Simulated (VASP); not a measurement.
# AgB2 (P6/mmm) in VASP: further runs

One crystal, AgB2, is run at these levels: r2SCAN; tasks: single point.

Program: VASP 6.6.1. These are calculated values, not measurements. Logs are shortened: lines on timing, memory, paths and dates and some standing lists are left out, and cuts for length are marked.

## 1. Starting point

The structure is hexagonal, space group P6/mmm (No. 191). Conventional cell: a = 3.000 Å, b = 3.000 Å, c = 3.240 Å, α = 90.00°, β = 90.00°, γ = 120.00°. Ag (site symmetry 6/mmm) is surrounded by 12 B at 2.37 Å. B (site symmetry -6m2) is surrounded by 3 B at 1.73 Å.

## 2. Single point, r2SCAN

INCAR reads:

```
SYSTEM = AgB2
PREC = Accurate
ENCUT = 460
EDIFF = 0.001
ISMEAR = 0
SIGMA = 0.05
LREAL = .False.
LASPH = .True.
NELM = 100
ALGO = Normal
ISIF = 2
LWAVE = .False.
LCHARG = .False.
METAGGA = R2SCAN
LMIXTAU = .True.
ADDGRID = .False.
```

KPOINTS reads:

```
regular mesh
0
Gamma
  4 4 3
  0 0 0
```

POSCAR reads:

```
AgB2
1.0
    3.0000000000      0.0000000000      0.0000000000
   -1.5000000000      2.5980762114      0.0000000000
    0.0000000000      0.0000000000      3.2400000000
Ag B
1 2
Direct
    0.0172000000      0.0014340000     -0.0107780000
    0.6537670000      0.3220700000      0.4709270000
    0.3421410000      0.7037590000      0.5156140000
```

Potentials or basis: VASP PAW PBE potentials, release 64 (Ag, B).

The run is started by

```bash
cat potpaw_PBE.64/Ag/POTCAR potpaw_PBE.64/B/POTCAR > POTCAR
mpirun -np 1 vasp_std > vasp.out
```

OUTCAR:

```text
SYSTEM = AgB2
   PREC = Accurate
   ENCUT = 460
   EDIFF = 0.001
   ISMEAR = 0
   LREAL = .False.
   LASPH = .True.
   NELM = 100
   ISIF = 2
   METAGGA = R2SCAN

 Found     26 irreducible k-points:

 Following reciprocal coordinates:
            Coordinates               Weight
  0.000000  0.000000  0.000000      1.000000
  0.250000 -0.000000  0.000000      2.000000
  0.000000  0.250000  0.000000      2.000000
 -0.250000  0.250000  0.000000      2.000000
  0.500000 -0.000000  0.000000      1.000000
  0.000000  0.500000  0.000000      1.000000
   k-points           NKPTS =     26   k-points in BZ     NKDIM =     26   number of bands    NBANDS=     12
   number of dos      NEDOS =    301   number of ions     NIONS =      3
   total plane-waves  NPLWV =  13824
   dimension x,y,z NGX =    24 NGY =   24 NGZ =   24
   dimension x,y,z NGXF=    48 NGYF=   48 NGZF=   48
   ions per type =               1   2
   NGX,Y,Z   is equivalent  to a cutoff of  13.30, 13.30, 12.31 a.u.
   NGXF,Y,Z  is equivalent  to a cutoff of  26.60, 26.60, 24.63 a.u.
 SYSTEM =  AgB2
   PREC   = accura    normal or accurate (medium, high low for compatibility)
   ISTART =      0    job   : 0-new  1-cont  2-samecut
   ICHARG =      2    charge: 1-file 2-atom 10-const
   ISPIN  =      1    spin polarized calculation?
   LNONCOLLINEAR =      F non collinear calculations
   LSORBIT =      F    spin-orbit coupling
   LASPH  =      T    aspherical Exc in radial PAW
   ENCUT  =  460.0 eV  33.81 Ry    5.81 a.u.   5.25  5.25  5.67*2*pi/ulx,y,z
   NELM   =    100;   NELMIN=  2; NELMDL= -5     # of ELM steps
   EDIFF  = 0.1E-02   stopping-criterion for ELM
   LREAL  =      F    real-space projection
   EDIFFG = 0.1E-01   stopping-criterion for IOM
   NSW    =      0    number of steps for IOM
   IBRION =     -1    ionic relax: 0-MD 1-quasi-New 2-CG
   NFREE  =      0    steps in history (QN), initial steepest desc. (CG)
   ISIF   =      2    stress and relaxation
   ISYM   =      2    0-nonsym 1-usesym 2-fastsym
   POTIM  = 0.5000    time-step for ionic-motion
   TEBEG  =    0.0;   TEEND  =   0.0 temperature during run
   PSTRESS=    0.0 pullay stress
   NELECT =      17.0000    total number of electrons
   NUPDOWN=      -1.0000    fix difference up-down
   EMIN   =  10.00;   EMAX   =-10.00  energy-range for DOS
   EFERMI =   0.00;   METHOD = LEGACY
   ISMEAR =     0;   SIGMA  =   0.05  broadening in eV -4-tet -1-fermi 0-gaus
   EFERMI_NEDOS =   21; number of points for ismear=-14 and -15
   IALGO  =     38    algorithm
   IMIX   =      4    mixing-type and parameters
     AMIX     =   0.40;   BMIX     =  1.00
     AMIX_MAG =   1.60;   BMIX_MAG =  1.00
  volume/ion in A,a.u.               =       8.42        56.81
  Fermi-wavevector in a.u.,A,eV,Ry     =   1.434779  2.711340 28.008838  2.058591
  Thomas-Fermi vector in A             =   2.554150
   LORBIT       =      0    0 simple, 1 ext, 2 COOP (PROOUT), +10 PAW based schemes
   METAGGA = R2SCAN    functional components
   LHFCALC =     F    Hartree Fock is set to
   AEXX    =    0.0000 exact exchange contribution
   IVDW    =     0    specifies the selected vdW correction
   LEPSILON=     F    determine dielectric tensor
   LRPA    =     F    only Hartree local field effects (RPA)
 non-spin polarized calculation
 Gauss-broadening in eV      SIGMA  =   0.05
  energy-cutoff  :      460.00
  volume of cell :       25.25
 maximum number of plane-waves:       571
 NGX is ok and might be reduce to    24
   NGX = 11   NGY = 11   NGZ = 11

 number of electron      17.0000003 magnetization

 Free energy of the ion-electron system (eV)
  ---------------------------------------------------
  ext. energy  EPLUGINS =         0.00000000
  ---------------------------------------------------
  free energy    TOTEN  =       -32.87608094 eV

  energy without entropy =      -32.87046138  energy(sigma->0) =      -32.87327116

 E-fermi :  10.4887     XC(G=0): -14.2768

 val. band max:       10.4883053854   @ k =   0.2500  -0.0000   0.0000
 cond. band min:      10.4918854376   @ k =  -0.2500   0.2500   0.0000
 fundamental gap:      0.0035800522
 Fermi energy:        10.4887487433

 k-point     1 :       0.0000    0.0000    0.0000
  band No.  band energies     occupation
      1      -4.5253      2.00000
      2       3.3211      2.00000
      3       3.7113      2.00000
      4       3.9018      2.00000
      5       5.3473      2.00000
      6       5.4755      2.00000
      7       7.3688      2.00000
      8      10.9676      0.00000
      9      12.6419      0.00000
     10      15.4435      0.00000
     11      16.4241      0.00000
     12      17.4511      0.00000

 k-point     2 :       0.2500   -0.0000    0.0000
  band No.  band energies     occupation
      1      -3.2851      2.00000
      2       2.8319      2.00000
      3       3.6139      2.00000
      4       3.7737      2.00000
      5       4.5536      2.00000
      6       5.2894      2.00000
      7       8.2263      2.00000
      8       9.3069      2.00000
      9      10.4883      1.01001
     10      16.0580      0.00000
     11      17.1710      0.00000
     12      19.2021      0.00000

 k-point     3 :       0.0000    0.2500    0.0000
  band No.  band energies     occupation
      1      -3.3203      2.00000
      2       2.7043      2.00000
      3       3.6333      2.00000
      4       3.9514      2.00000
      5       4.6661      2.00000
      6       5.2204      2.00000
      7       8.1980      2.00000
      8       9.5117      2.00000
      9      10.2297      2.00000
     10      16.0677      0.00000
     11      17.6293      0.00000
     12      19.1069      0.00000

 k-point     4 :      -0.2500    0.2500    0.0000
  band No.  band energies     occupation
      1      -3.2843      2.00000
      2       2.8347      2.00000
      3       3.6330      2.00000
      4       3.7678      2.00000
      5       4.5375      2.00000
      6       5.2996      2.00000
      7       8.2416      2.00000
      8       9.2399      2.00000
      9      10.4919      0.92931
     10      16.0624      0.00000
     11      17.2277      0.00000
     12      19.2155      0.00000

 k-point     5 :       0.5000   -0.0000    0.0000
  band No.  band energies     occupation
      1      -0.2754      2.00000
      2       0.1270      2.00000
      3       2.9048      2.00000
      4       3.3253      2.00000
      5       5.1145      2.00000
      6       5.9824      2.00000
      7       7.0571      2.00000
      8       7.2621      2.00000
      9      13.9823      0.00000
     10      15.1116      0.00000
     11      17.1139      0.00000
     12      17.5962      0.00000

 k-point     6 :       0.0000    0.5000    0.0000
  band No.  band energies     occupation
      1      -0.7224      2.00000
      2       0.3982      2.00000
      3       3.1260      2.00000
      4       3.4135      2.00000
      5       5.0371      2.00000
      6       5.9741      2.00000
      7       7.1945      2.00000
      8       7.4647      2.00000
      9      12.8758      0.00000
     10      15.5937      0.00000
     11      17.4106      0.00000
     12      17.6245      0.00000

 [... further k-points ...]
[... 5 lines left out ...]
  --------------------------------------------------------------------------------------
  -------------------------------------------------------------------------------------
  Total        6.2124687      8.2997531     13.2758776     -0.0071633      0.2038774      0.0377821
  in kB      394.1455627    526.5718060    842.2784170     -0.4544710     12.9348508      2.3970581
  external PRESSURE =     587.6652619 kB  Pullay stress =       0.0000000 kB

 VOLUME and BASIS-vectors are now :
 -----------------------------------------------------------------------------
  energy-cutoff  :      460.00
  volume of cell :       25.25
      direct lattice vectors                 reciprocal lattice vectors
     3.000000000  0.000000000  0.000000000     0.333333333  0.192450090  0.000000000
    -1.500000000  2.598076211  0.000000000     0.000000000  0.384900179  0.000000000
     0.000000000  0.000000000  3.240000000     0.000000000  0.000000000  0.308641975

 POSITION                                       TOTAL-FORCE (eV/Angst)
 -----------------------------------------------------------------------------------
      0.04945      0.00373      3.20508        -0.201598      0.043239      0.227599
      1.47820      0.83676      1.52580         0.266775      1.365013      0.867509
     -0.02922      1.82842      1.67059        -0.065177     -1.408252     -1.095107
 -----------------------------------------------------------------------------------
    total drift:                                0.012683     -0.004284     -0.000834

  FREE ENERGIE OF THE ION-ELECTRON SYSTEM (eV)
  ---------------------------------------------------
  free  energy   TOTEN  =       -32.8760809373 eV

  energy  without entropy=      -32.8704613759  energy(sigma->0) =      -32.87327116
```

Run time: 9.5 s. Hardware: 1 thread of Intel Xeon 6975P-C (Granite Rapids), shared host; peak memory 0.14 GiB.

The run converged, but some of its settings lie outside the range that counts as converged, so its numbers aren't taken as properties of the crystal.

Results:

```
Free energy            : -32.8761 eV
Pressure               : 58.8 GPa
Largest force          : 1.785 eV/Å
Band gap on the k mesh : none (metal or under the smearing width)
```

Caveat: the k mesh is coarse (spacing up to 0.65 Å⁻¹), so the values aren't converged; the PAW data sets were made with another functional, which shifts forces and pressure a little.

## 3. Single point, r2SCAN

Changes to INCAR since step 2:

```diff
@@ -3,3 +3,3 @@
 ENCUT = 460
-EDIFF = 0.001
+EDIFF = 1E-4
 ISMEAR = 0
```

KPOINTS is that of step 2.

POSCAR reads:

```
AgB2
1.0
    3.0000000000      0.0000000000      0.0000000000
   -1.5000000000      2.5980762114      0.0000000000
    0.0000000000      0.0000000000      3.2400000000
Ag B
1 2
Direct
    0.0000000000      0.0000000000      0.0000000000
    0.6666666667      0.3333333333      0.5000000000
    0.3333333333      0.6666666667      0.5000000000
```

Potentials or basis: VASP PAW PBE potentials, release 64 (Ag, B).

The run is started by

```bash
cat potpaw_PBE.64/Ag/POTCAR potpaw_PBE.64/B/POTCAR > POTCAR
mpirun -np 1 vasp_std > vasp.out
```

Wall time 7.7 s (1 thread of Intel Xeon 6975P-C (Granite Rapids), shared host); peak memory 0.14 GiB.

These settings aren't checked as converged: the numbers below hold their error.

Results:

| Item | Value |
| --- | --- |
| Free energy | -32.9930 eV |
| Pressure | 53.6 GPa |
| Band gap on the k mesh | none (metal or under the smearing width) |

Caveat: the k mesh is coarse (spacing up to 0.65 Å⁻¹), so the values aren't converged; the pressure on the cell as given is tens of GPa; the PAW data sets were made with another functional, which shifts forces and pressure a little.

## 4. Single point, r2SCAN

INCAR is that of step 3.

KPOINTS is that of step 3.

POSCAR reads:

```
AgB2
1.0
    3.0000000000      0.0000000000      0.0000000000
   -1.5000000000      2.5980762114      0.0000000000
    0.0000000000      0.0000000000      3.2400000000
Ag B
1 2
Direct
    0.0172000000      0.0014340000     -0.0107780000
    0.6537670000      0.3220700000      0.4709270000
    0.3421410000      0.7037590000      0.5156140000
```

The run is started by

```bash
cat potpaw_PBE.64/Ag/POTCAR potpaw_PBE.64/B/POTCAR > POTCAR
mpirun -np 1 vasp_std > vasp.out
```

Run time: 12 s. Hardware: 1 thread of Intel Xeon 6975P-C (Granite Rapids), shared host; peak memory 0.14 GiB.

These settings aren't checked as converged: the numbers below hold their error.

What came out:

```
Free energy            : -32.8795 eV
Pressure               : 57.7 GPa
Largest force          : 1.799 eV/Å
Band gap on the k mesh : none (metal or under the smearing width)
```

Caveat: the k mesh is coarse (spacing up to 0.65 Å⁻¹), so the values aren't converged; the PAW data sets were made with another functional, which shifts forces and pressure a little.

## 5. Single point, r2SCAN

Changes to INCAR since step 4:

```diff
@@ -3,3 +3,3 @@
 ENCUT = 460
-EDIFF = 1E-4
+EDIFF = 1E-5
 ISMEAR = 0
```

KPOINTS is that of step 4.

POSCAR reads:

```
AgB2
1.0
    3.0000000000      0.0000000000      0.0000000000
   -1.5000000000      2.5980762114      0.0000000000
    0.0000000000      0.0000000000      3.2400000000
Ag B
1 2
Direct
    0.0000000000      0.0000000000      0.0000000000
    0.6666666667      0.3333333333      0.5000000000
    0.3333333333      0.6666666667      0.5000000000
```

The run is started by

```bash
cat potpaw_PBE.64/Ag/POTCAR potpaw_PBE.64/B/POTCAR > POTCAR
mpirun -np 1 vasp_std > vasp.out
```

It took 7.9 s on 1 thread of Intel Xeon 6975P-C (Granite Rapids), shared host; peak memory 0.14 GiB.

These settings aren't checked as converged: the numbers below hold their error.

Results:

```yaml
Free_energy: -32.9931 eV
Pressure: 54.3 GPa
Band_gap_on_the_k_mesh: none (metal or under the smearing width)
```

Caveat: the k mesh is coarse (spacing up to 0.65 Å⁻¹), so the values aren't converged; the pressure on the cell as given is tens of GPa; the PAW data sets were made with another functional, which shifts forces and pressure a little.
